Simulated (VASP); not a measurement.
# FeAs (Westerveldite): structure and properties in VASP, part 2 of 9

What structure and properties does LDA + U give FeAs (Westerveldite), and how near are they to the measured ones? The start is a cell from a database of measured crystal structures.

VASP 6.6.1; LDA, DFT+U (Fe d 5 eV), spin-polarised from a ferromagnetic start; plane waves and PAW (Fe, As).

So far: Starting point; Relaxing cell and atoms (LDA + U).

The database entry behind the starting cell differs from later determinations by our own check (old inner coordinates), so it need not match the best structure at ambient conditions.

### Step 2. Relaxing cell and atoms (LDA + U) (continued)

OUTCAR, selected parts (step 2):

```text
ion  position               nearest neighbor table
   1  0.990  0.750  0.190-   8 2.34   7 2.40   7 2.40   6 2.46   6 2.46   5 2.57   4 2.81   4 2.81
                             2 2.85   2 2.85
   2  0.010  0.250  0.810-   7 2.34   8 2.40   8 2.40   5 2.46   5 2.46   6 2.57   3 2.81   3 2.81
                             1 2.85   1 2.85
   3  0.510  0.250  0.690-   6 2.34   5 2.40   5 2.40   8 2.46   8 2.46   7 2.57   2 2.81   2 2.81
                             4 2.85   4 2.85
   4  0.490  0.750  0.310-   5 2.34   6 2.40   6 2.40   7 2.46   7 2.46   8 2.57   1 2.81   1 2.81
                             3 2.85   3 2.85
   5  0.800  0.750  0.580-   4 2.34   3 2.40   3 2.40   2 2.46   2 2.46   1 2.57   6 2.92   6 2.92

  LATTYP: Found a simple orthorhombic cell.
 ALAT       =     3.3730000000
 B/A-ratio  =     1.6125111177
 C/A-ratio  =     1.7871331159

 Subroutine GETGRP returns: Found  8 space group operations
 (whereof  2 operations were pure point group operations)

The static configuration has the point symmetry S_2 .
 The point group associated with its full space group is D_2h.

 Found     36 irreducible k-points:

   k-points           NKPTS =     36   k-points in BZ     NKDIM =     36   number of bands    NBANDS=     45

   dimension x,y,z NGX =    36 NGY =   24 NGZ =   40
   dimension x,y,z NGXF=    72 NGYF=   48 NGZF=   80

   ENCUT  =  400.0 eV  29.40 Ry    5.42 a.u.   8.87  5.50  9.83*2*pi/ulx,y,z

   NELECT =      52.0000    total number of electrons

 k-points in reciprocal lattice and weights: Automatic mesh
   0.00000000  0.00000000  0.00000000       0.009
   0.25000000  0.00000000  0.00000000       0.018
   0.50000000  0.00000000  0.00000000       0.009
   0.00000000  0.14285714  0.00000000       0.018
   0.25000000  0.14285714  0.00000000       0.036
   0.50000000  0.14285714  0.00000000       0.018
   0.00000000  0.28571429  0.00000000       0.018
   0.25000000  0.28571429  0.00000000       0.036
   0.50000000  0.28571429  0.00000000       0.018
[...]
0.25000000  0.42857143  0.50000000       0.036
   0.50000000  0.42857143  0.50000000       0.018

atom =   1  type =  1  l = 2

 onsite density matrix

spin component  1

  0.9302  0.0015  0.0000  0.0000  0.0000
  0.0015  0.9393  0.0000  0.0000 -0.0000
  0.0000  0.0000  0.9449  0.0102 -0.0061
  0.0000  0.0000  0.0102  0.9346  0.0075
  0.0000 -0.0000 -0.0061  0.0075  0.9503

spin component  2

  0.5560 -0.2705 -0.0000 -0.0000 -0.0000
 -0.2705  0.6208  0.0000 -0.0000  0.0000
 -0.0000  0.0000  0.1246 -0.0695 -0.0325
 -0.0000 -0.0000 -0.0695  0.1745 -0.0005
 -0.0000  0.0000 -0.0325 -0.0005  0.1272

 occupancies and eigenvectors

  o =  0.0639  v =  0.0000  0.0000  0.0000  0.0000  0.0000  0.0000  0.0000 -0.7746 -0.4884 -0.4018      0.0000  0.0000  0.0000  0.0000  0.0000  0.0000  0.0000  0.0000  0.0000  0.0000
  o =  0.1355  v =  0.0000  0.0000  0.0000  0.0000  0.0000  0.0000 -0.0000  0.2223  0.3845 -0.8960      0.0000  0.0000  0.0000  0.0000  0.0000  0.0000  0.0000  0.0000  0.0000  0.0000
  o =  0.2269  v =  0.0000  0.0000  0.0000  0.0000  0.0000  0.0000 -0.0000 -0.5921  0.7833  0.1893      0.0000  0.0000  0.0000  0.0000  0.0000  0.0000  0.0000  0.0000  0.0000  0.0000
  o =  0.3160  v =  0.0000  0.0000  0.0000  0.0000  0.0000 -0.7480 -0.6637 -0.0000 -0.0000 -0.0000      0.0000  0.0000  0.0000  0.0000  0.0000  0.0000  0.0000  0.0000  0.0000  0.0000
  o =  0.8608  v =  0.0000  0.0000  0.0000  0.0000  0.0000  0.6637 -0.7480 -0.0000 -0.0000 -0.0000      0.0000  0.0000  0.0000  0.0000  0.0000  0.0000  0.0000  0.0000  0.0000  0.0000
  o =  0.9247  v =  0.0000  0.0000  0.5053 -0.7875  0.3527  0.0000  0.0000  0.0000  0.0000  0.0000      0.0000  0.0000  0.0000  0.0000  0.0000  0.0000  0.0000  0.0000  0.0000  0.0000
  o =  0.9299  v = -0.9875  0.1576  0.0000  0.0000  0.0000  0.0000  0.0000  0.0000  0.0000  0.0000      0.0000  0.0000  0.0000  0.0000  0.0000  0.0000  0.0000  0.0000  0.0000  0.0000
  o =  0.9395  v = -0.1576 -0.9875 -0.0000 -0.0000 -0.0000  0.0000  0.0000  0.0000  0.0000  0.0000      0.0000  0.0000  0.0000  0.0000  0.0000  0.0000  0.0000  0.0000  0.0000  0.0000
  o =  0.9508  v =  0.0000  0.0000 -0.7261 -0.6089 -0.3193  0.0000  0.0000  0.0000  0.0000  0.0000      0.0000  0.0000  0.0000  0.0000  0.0000  0.0000  0.0000  0.0000  0.0000  0.0000
  o =  0.9543  v =  0.0000  0.0000  0.4663 -0.0948 -0.8795  0.0000  0.0000  0.0000  0.0000  0.0000      0.0000  0.0000  0.0000  0.0000  0.0000  0.0000  0.0000  0.0000  0.0000  0.0000

atom =   2  type =  1  l = 2

 onsite density matrix

spin component  1

spin component  2

  0.5560 -0.2705 -0.0000 -0.0000  0.0000
 -0.2705  0.6208  0.0000 -0.0000  0.0000
 -0.0000  0.0000  0.1246 -0.0695 -0.0325
 -0.0000 -0.0000 -0.0695  0.1745 -0.0005
  0.0000  0.0000 -0.0325 -0.0005  0.1272

 occupancies and eigenvectors

  o =  0.0639  v =  0.0000  0.0000  0.0000  0.0000  0.0000  0.0000 -0.0000  0.7746  0.4884  0.4018      0.0000  0.0000  0.0000  0.0000  0.0000  0.0000  0.0000  0.0000  0.0000  0.0000
  o =  0.1355  v =  0.0000  0.0000  0.0000  0.0000  0.0000  0.0000  0.0000 -0.2223 -0.3845  0.8960      0.0000  0.0000  0.0000  0.0000  0.0000  0.0000  0.0000  0.0000  0.0000  0.0000
  o =  0.2269  v =  0.0000  0.0000  0.0000  0.0000  0.0000  0.0000 -0.0000 -0.5921  0.7833  0.1893      0.0000  0.0000  0.0000  0.0000  0.0000  0.0000  0.0000  0.0000  0.0000  0.0000
  o =  0.3160  v =  0.0000  0.0000  0.0000  0.0000  0.0000 -0.7480 -0.6637 -0.0000 -0.0000  0.0000      0.0000  0.0000  0.0000  0.0000  0.0000  0.0000  0.0000  0.0000  0.0000  0.0000
  o =  0.8608  v =  0.0000  0.0000  0.0000  0.0000  0.0000  0.6637 -0.7480 -0.0000 -0.0000  0.0000      0.0000  0.0000  0.0000  0.0000  0.0000  0.0000  0.0000  0.0000  0.0000  0.0000
  o =  0.9247  v =  0.0000 -0.0000 -0.5053  0.7875 -0.3527  0.0000  0.0000  0.0000  0.0000  0.0000      0.0000  0.0000  0.0000  0.0000  0.0000  0.0000  0.0000  0.0000  0.0000  0.0000
  o =  0.9299  v = -0.9875  0.1576  0.0000  0.0000  0.0000  0.0000  0.0000  0.0000  0.0000  0.0000      0.0000  0.0000  0.0000  0.0000  0.0000  0.0000  0.0000  0.0000  0.0000  0.0000
  o =  0.9395  v = -0.1576 -0.9875 -0.0000 -0.0000 -0.0000  0.0000  0.0000  0.0000  0.0000  0.0000      0.0000  0.0000  0.0000  0.0000  0.0000  0.0000  0.0000  0.0000  0.0000  0.0000
  o =  0.9508  v =  0.0000  0.0000 -0.7261 -0.6089 -0.3193  0.0000  0.0000  0.0000  0.0000  0.0000      0.0000  0.0000  0.0000  0.0000  0.0000  0.0000  0.0000  0.0000  0.0000  0.0000
  o =  0.9543  v =  0.0000 -0.0000 -0.4663  0.0948  0.8795  0.0000  0.0000  0.0000  0.0000  0.0000      0.0000  0.0000  0.0000  0.0000  0.0000  0.0000  0.0000  0.0000  0.0000  0.0000

atom =   3  type =  1  l = 2

 onsite density matrix

[...]
-0.0000 -0.0000 -0.0102  0.9346 -0.0075
  0.0000  0.0000 -0.0061 -0.0075  0.9503

spin component  2

  0.5560  0.2705 -0.0000  0.0000 -0.0000
  0.2705  0.6208  0.0000  0.0000  0.0000
 -0.0000  0.0000  0.1246  0.0695 -0.0325
  0.0000  0.0000  0.0695  0.1745  0.0005
 -0.0000  0.0000 -0.0325  0.0005  0.1272

 occupancies and eigenvectors

  o =  0.0639  v =  0.0000  0.0000  0.0000  0.0000  0.0000  0.0000 -0.0000 -0.7746  0.4884 -0.4018      0.0000  0.0000  0.0000  0.0000  0.0000  0.0000  0.0000  0.0000  0.0000  0.0000
  o =  0.1355  v =  0.0000  0.0000  0.0000  0.0000  0.0000  0.0000 -0.0000 -0.2223  0.3845  0.8960      0.0000  0.0000  0.0000  0.0000  0.0000  0.0000  0.0000  0.0000  0.0000  0.0000
  o =  0.2269  v =  0.0000  0.0000  0.0000  0.0000  0.0000  0.0000  0.0000 -0.5921 -0.7833  0.1893      0.0000  0.0000  0.0000  0.0000  0.0000  0.0000  0.0000  0.0000  0.0000  0.0000
  o =  0.3160  v =  0.0000  0.0000  0.0000  0.0000  0.0000 -0.7480  0.6637 -0.0000  0.0000 -0.0000      0.0000  0.0000  0.0000  0.0000  0.0000  0.0000  0.0000  0.0000  0.0000  0.0000
  o =  0.8608  v =  0.0000  0.0000  0.0000  0.0000  0.0000 -0.6637 -0.7480  0.0000 -0.0000  0.0000      0.0000  0.0000  0.0000  0.0000  0.0000  0.0000  0.0000  0.0000  0.0000  0.0000
  o =  0.9247  v = -0.0000 -0.0000 -0.5053 -0.7875 -0.3527  0.0000  0.0000  0.0000  0.0000  0.0000      0.0000  0.0000  0.0000  0.0000  0.0000  0.0000  0.0000  0.0000  0.0000  0.0000
  o =  0.9299  v =  0.9875  0.1576 -0.0000 -0.0000 -0.0000  0.0000  0.0000  0.0000  0.0000  0.0000      0.0000  0.0000  0.0000  0.0000  0.0000  0.0000  0.0000  0.0000  0.0000  0.0000
  o =  0.9395  v =  0.1576 -0.9875 -0.0000 -0.0000  0.0000  0.0000  0.0000  0.0000  0.0000  0.0000      0.0000  0.0000  0.0000  0.0000  0.0000  0.0000  0.0000  0.0000  0.0000  0.0000
  o =  0.9508  v = -0.0000 -0.0000 -0.7261  0.6089 -0.3193  0.0000  0.0000  0.0000  0.0000  0.0000      0.0000  0.0000  0.0000  0.0000  0.0000  0.0000  0.0000  0.0000  0.0000  0.0000
  o =  0.9543  v =  0.0000  0.0000 -0.4663 -0.0948  0.8795  0.0000  0.0000  0.0000  0.0000  0.0000      0.0000  0.0000  0.0000  0.0000  0.0000  0.0000  0.0000  0.0000  0.0000  0.0000

 average (electrostatic) potential at core
       1 -43.9567       2 -43.9567       3 -43.9567       4 -43.9567       5 -51.5931
       6 -51.5931       7 -51.5931       8 -51.5931

 E-fermi :   6.5238

 spin component 1
 k-point     1 :       0.0000    0.0000    0.0000
  band No.  band energies     occupation
    ...
     26       2.7516      1.00000
     27       2.9412      1.00000
     28       3.6598      1.00000
     29       4.4043      1.00000
     30       5.3134      1.00000
     31       7.9091      0.00000
     32       7.9279      0.00000
     33       8.0806      0.00000
     34       8.3081      0.00000
     35       8.4043      0.00000
    ...

 k-point     2 :       0.2500    0.0000    0.0000
  band No.  band energies     occupation
    ...
     26       2.4459      1.00000
     27       2.9227      1.00000
     28       4.8866      1.00000
     29       4.9457      1.00000
     30       6.4515      0.97959
     31       6.6710      0.00002
     32       7.4859      0.00000
     33       7.9114      0.00000
     34       8.0320      0.00000
     35       8.3889      0.00000
    ...

 k-point     3 :       0.5000    0.0000    0.0000
  band No.  band energies     occupation
    ...
     26       2.4050      1.00000
     27       4.3901      1.00000
     28       4.3901      1.00000
     29       6.1706      1.00000
     30       6.1706      1.00000
     31       6.6071      0.00923
     32       6.6071      0.00923
     33       8.0104      0.00000
     34       8.0104      0.00000
     35       8.2250      0.00000
    ...

 k-point     4 :       0.0000    0.1429    0.0000
  band No.  band energies     occupation
    ...
     28       3.2905      1.00000
     29       4.5771      1.00000
     30       5.2957      1.00000
     31       6.1077      1.00000
     32       6.4973      0.77261
     33       7.3308      0.00000
     34       8.3532      0.00000
     35       8.3858      0.00000
     36       8.9510      0.00000
     37      10.5407      0.00000
    ...

 k-point     5 :       0.2500    0.1429    0.0000
  band No.  band energies     occupation
    ...
     27       3.0367      1.00000
     28       3.6159      1.00000
     29       5.5345      1.00000
     30       5.6838      1.00000
     31       6.3656      1.00000
     32       6.6264      0.00185
     33       7.0316      0.00000
     34       7.2458      0.00000
     35       8.4573      0.00000
     36       8.7763      0.00000
    ...

 k-point     6 :       0.5000    0.1429    0.0000
  band No.  band energies     occupation
    ...
     26       2.3799      1.00000
     27       4.3289      1.00000
     28       4.3289      1.00000
     29       4.7459      1.00000
     30       4.7459      1.00000
     31       6.9693      0.00000
     32       6.9693      0.00000
     33       7.5770      0.00000
     34       7.5770      0.00000
     35       8.1076      0.00000
    ...

  Total        0.0170566     -0.0113731     -0.0257600     -0.0000000      0.0000000      0.0000000
  in kB        0.2226035     -0.1484284     -0.3361898     -0.0000000      0.0000000      0.0000000
  external PRESSURE =      -0.0873383 kB  Pullay stress =       0.0000000 kB

  energy-cutoff  :      400.00
  volume of cell :      122.76
      direct lattice vectors                 reciprocal lattice vectors
     5.703990625  0.000000000  0.000000000     0.175315856 -0.000000000  0.000000000
     0.000000000  3.545181296  0.000000000    -0.000000000  0.282073022  0.000000000
     0.000000000  0.000000000  6.070927255     0.000000000  0.000000000  0.164719483

 POSITION                                       TOTAL-FORCE (eV/Angst)
 -----------------------------------------------------------------------------------
      5.64083      2.65889      1.17811         0.008912      0.000000      0.003648
      0.06316      0.88630      4.89281        -0.008912     -0.000000     -0.003648
      2.91515      0.88630      4.21358        -0.008912     -0.000000      0.003648
      2.78884      2.65889      1.85735         0.008912      0.000000     -0.003648
      4.60178      2.65889      3.53664        -0.001130     -0.000000      0.005653
      1.10221      0.88630      2.53429         0.001130      0.000000     -0.005653
      3.95421      0.88630      0.50117         0.001130      0.000000      0.005653
      1.74978      2.65889      5.56975        -0.001130     -0.000000     -0.005653
 -----------------------------------------------------------------------------------
    total drift:                                0.000000      0.000000      0.000000

  FREE ENERGIE OF THE ION-ELECTRON SYSTEM (eV)
  ---------------------------------------------------
  free  energy   TOTEN  =       -44.2450301368 eV

  energy  without entropy=      -44.2435171845  energy(sigma->0) =      -44.24427366

 reached required accuracy - stopping structural energy minimisation

 total charge
# of ion       s       p       d       tot
------------------------------------------
    1        0.384   0.453   6.276   7.114
    2        0.384   0.453   6.276   7.114
    3        0.384   0.453   6.276   7.114
    4        0.384   0.453   6.276   7.114
    5        1.256   1.517   0.056   2.829
    6        1.256   1.517   0.056   2.829
    7        1.256   1.517   0.056   2.829
    8        1.256   1.517   0.056   2.829
--------------------------------------------------
tot          6.562   7.882  25.327  39.771

 magnetization (x)
# of ion       s       p       d       tot
------------------------------------------
    1        0.024   0.015   3.092   3.131
    2        0.024   0.015   3.092   3.131
    3        0.024   0.015   3.092   3.131
    4        0.024   0.015   3.092   3.131
    5        0.026  -0.136   0.001  -0.109
    6        0.026  -0.136   0.001  -0.109
    7        0.026  -0.136   0.001  -0.109
    8        0.026  -0.136   0.001  -0.109
--------------------------------------------------
tot          0.202  -0.483  12.372  12.091

[... 6 further parts left out ...]
```

The magnetic state follows from one typed start and may not be the lowest. Experiment finds antiferromagnetic order in this phase (below 69.6 K, arxiv:1012.5311), so this ferromagnetic run describes another state. The k-mesh is coarse for a metal. A U on the itinerant d states of such a compound is hard to justify; it moves the bands at the Fermi level and favours large moments. After so large a change of volume the plane waves of the start cell no longer fit, so the final stress carries a basis-set error. The run keeps the 8 symmetry operations of its start, so it cannot find a distortion of lower symmetry.

Step by step:

| step | energy less that of the first step (eV) | largest force (eV/Å) | pressure (GPa) | volume (Å³) |
| --- | --- | --- | --- | --- |
| 1 | 0.0000 | 0.8172 | 9.87 | 110.59 |
| 2 | -0.4635 | 0.0763 | -1.63 | 124.76 |
| 3 | -0.4737 | 0.0895 | -0.47 | 123.00 |
| 4 | -0.4739 | 0.0920 | -0.29 | 122.73 |
| 5 | -0.4870 | 0.0521 | -0.09 | 122.53 |
| 6 | -0.4921 | 0.0788 | 0.29 | 122.28 |
| 7 | -0.4921 | 0.0728 | 0.27 | 122.31 |
| 8 | -0.4944 | 0.0454 | -0.14 | 122.80 |
| 9 | -0.4946 | 0.0470 | -0.22 | 122.97 |
| 10 | -0.4946 | 0.0481 | -0.27 | 123.05 |
| 11 | -0.4958 | 0.0337 | 0.03 | 122.73 |
| 12 | -0.4959 | 0.0314 | 0.05 | 122.66 |
| 13 | -0.4958 | 0.0281 | 0.16 | 122.53 |
| 14 | -0.4959 | 0.0308 | 0.09 | 122.63 |
| 15 | -0.4961 | 0.0096 | -0.01 | 122.76 |

| conventional cell, symmetrised | before | after | change |
| --- | --- | --- | --- |
| a (Å) | 5.439 | 5.704 | +4.9 % |
| b (Å) | 3.373 | 3.545 | +5.1 % |
| c (Å) | 6.028 | 6.071 | +0.7 % |
| volume (Å³/atom) | 13.82 | 15.35 | +11.0 % |

The atoms that moved most (Å, as changes of fractional coordinates times the final cell):

| atom | dx | dy | dz | length |
| --- | --- | --- | --- | --- |
| As8 | 0.039 | 0.000 | -0.015 | 0.042 |
| As6 | -0.039 | 0.000 | -0.015 | 0.042 |
| As5 | 0.039 | 0.000 | 0.015 | 0.042 |
| As7 | -0.039 | 0.000 | 0.015 | 0.042 |
| Fe2 | 0.006 | 0.000 | -0.025 | 0.025 |
| Fe3 | 0.006 | 0.000 | 0.025 | 0.025 |
| Fe1 | -0.006 | 0.000 | 0.025 | 0.025 |
| Fe4 | -0.006 | 0.000 | -0.025 | 0.025 |

The relaxed structure:

```xyz
8
Lattice="5.7040 0.0000 0.0000 0.0000 3.5452 0.0000 0.0000 0.0000 6.0709" Properties=species:S:1:pos:R:3 pbc="T T T"
Fe    5.6408    2.6589    1.1781
Fe    0.0632    0.8863    4.8928
Fe    2.9152    0.8863    4.2136
Fe    2.7888    2.6589    1.8573
As    4.6018    2.6589    3.5366
As    1.1022    0.8863    2.5343
As    3.9542    0.8863    0.5012
As    1.7498    2.6589    5.5698
```

Numbers from this step:

```yaml
electrons: 52
bands: 45
irreducible_k_points: 36
symmetry_operations: 8
free_energy_toten: -44.25 eV
energy_at_zero_smearing: -44.24 eV
fermi_energy: 6.524 eV
pressure: -0.008734 GPa
moment_of_the_cell_from_the_last_line_of_the_log: 11.80 μB
metallic: yes
scf_cycles_over_all_ionic_steps: 133
```

Spin moment in the PAW sphere by atom:

| atom | spin moment in the PAW sphere (μB) |
| --- | --- |
| Fe1 | 3.13 |
| Fe2 | 3.13 |
| Fe3 | 3.13 |
| Fe4 | 3.13 |
| As5 | -0.11 |
| As6 | -0.11 |
| As7 | -0.11 |
| As8 | -0.11 |

It ends with a largest force of 0.010 eV/Å and a pressure of -0.01 GPa. The volume lies +11.0 % from that of the database's start.

Wall times in the study that this comes from, which may hold more runs than are used here (VASP, LDA+U, spin-polarised, FeAs, 8 atoms, cutoff 400 eV), all on 4 MPI ranks of Intel Xeon 6975P-C (Granite Rapids), shared host:

| run | k-mesh | wall time |
| --- | --- | --- |
| cell relaxation | 4×7×4 | 3.5 min |
| cell relaxation | 4×6×4 | 95 s |
| SCF | 4×6×4 | 44 s |
| SCF and bands | 4×6×4 | 1.7 min |
| SCF and DOS | 6×9×6 | 1.8 min |
| finite displacements | 5×9×5 | 31 min |
| SCF and field gradients | 4×6×4 | 48 s |

(Part 2 of 9 ends here.)

[Lines on the potential files, build, host, timing and source positions are cut from VASP's logs without a mark.]

[Logs are printed without paths, hosts, clocks, repeated set-up lines and the standing remarks that a program may print on its own settings, such as how far it seeks lower states.]

[Hosts, paths, dates, database ids (printed as entryN), source tags and the programs' standing remarks are cut or masked in the printed files.]

[A measured line is paired with the nearest computed mode of its activity, which favours agreement.]

[In band tables of VASP the shares of atoms and orbitals are scaled to a sum of 1 inside the atoms' spheres.]
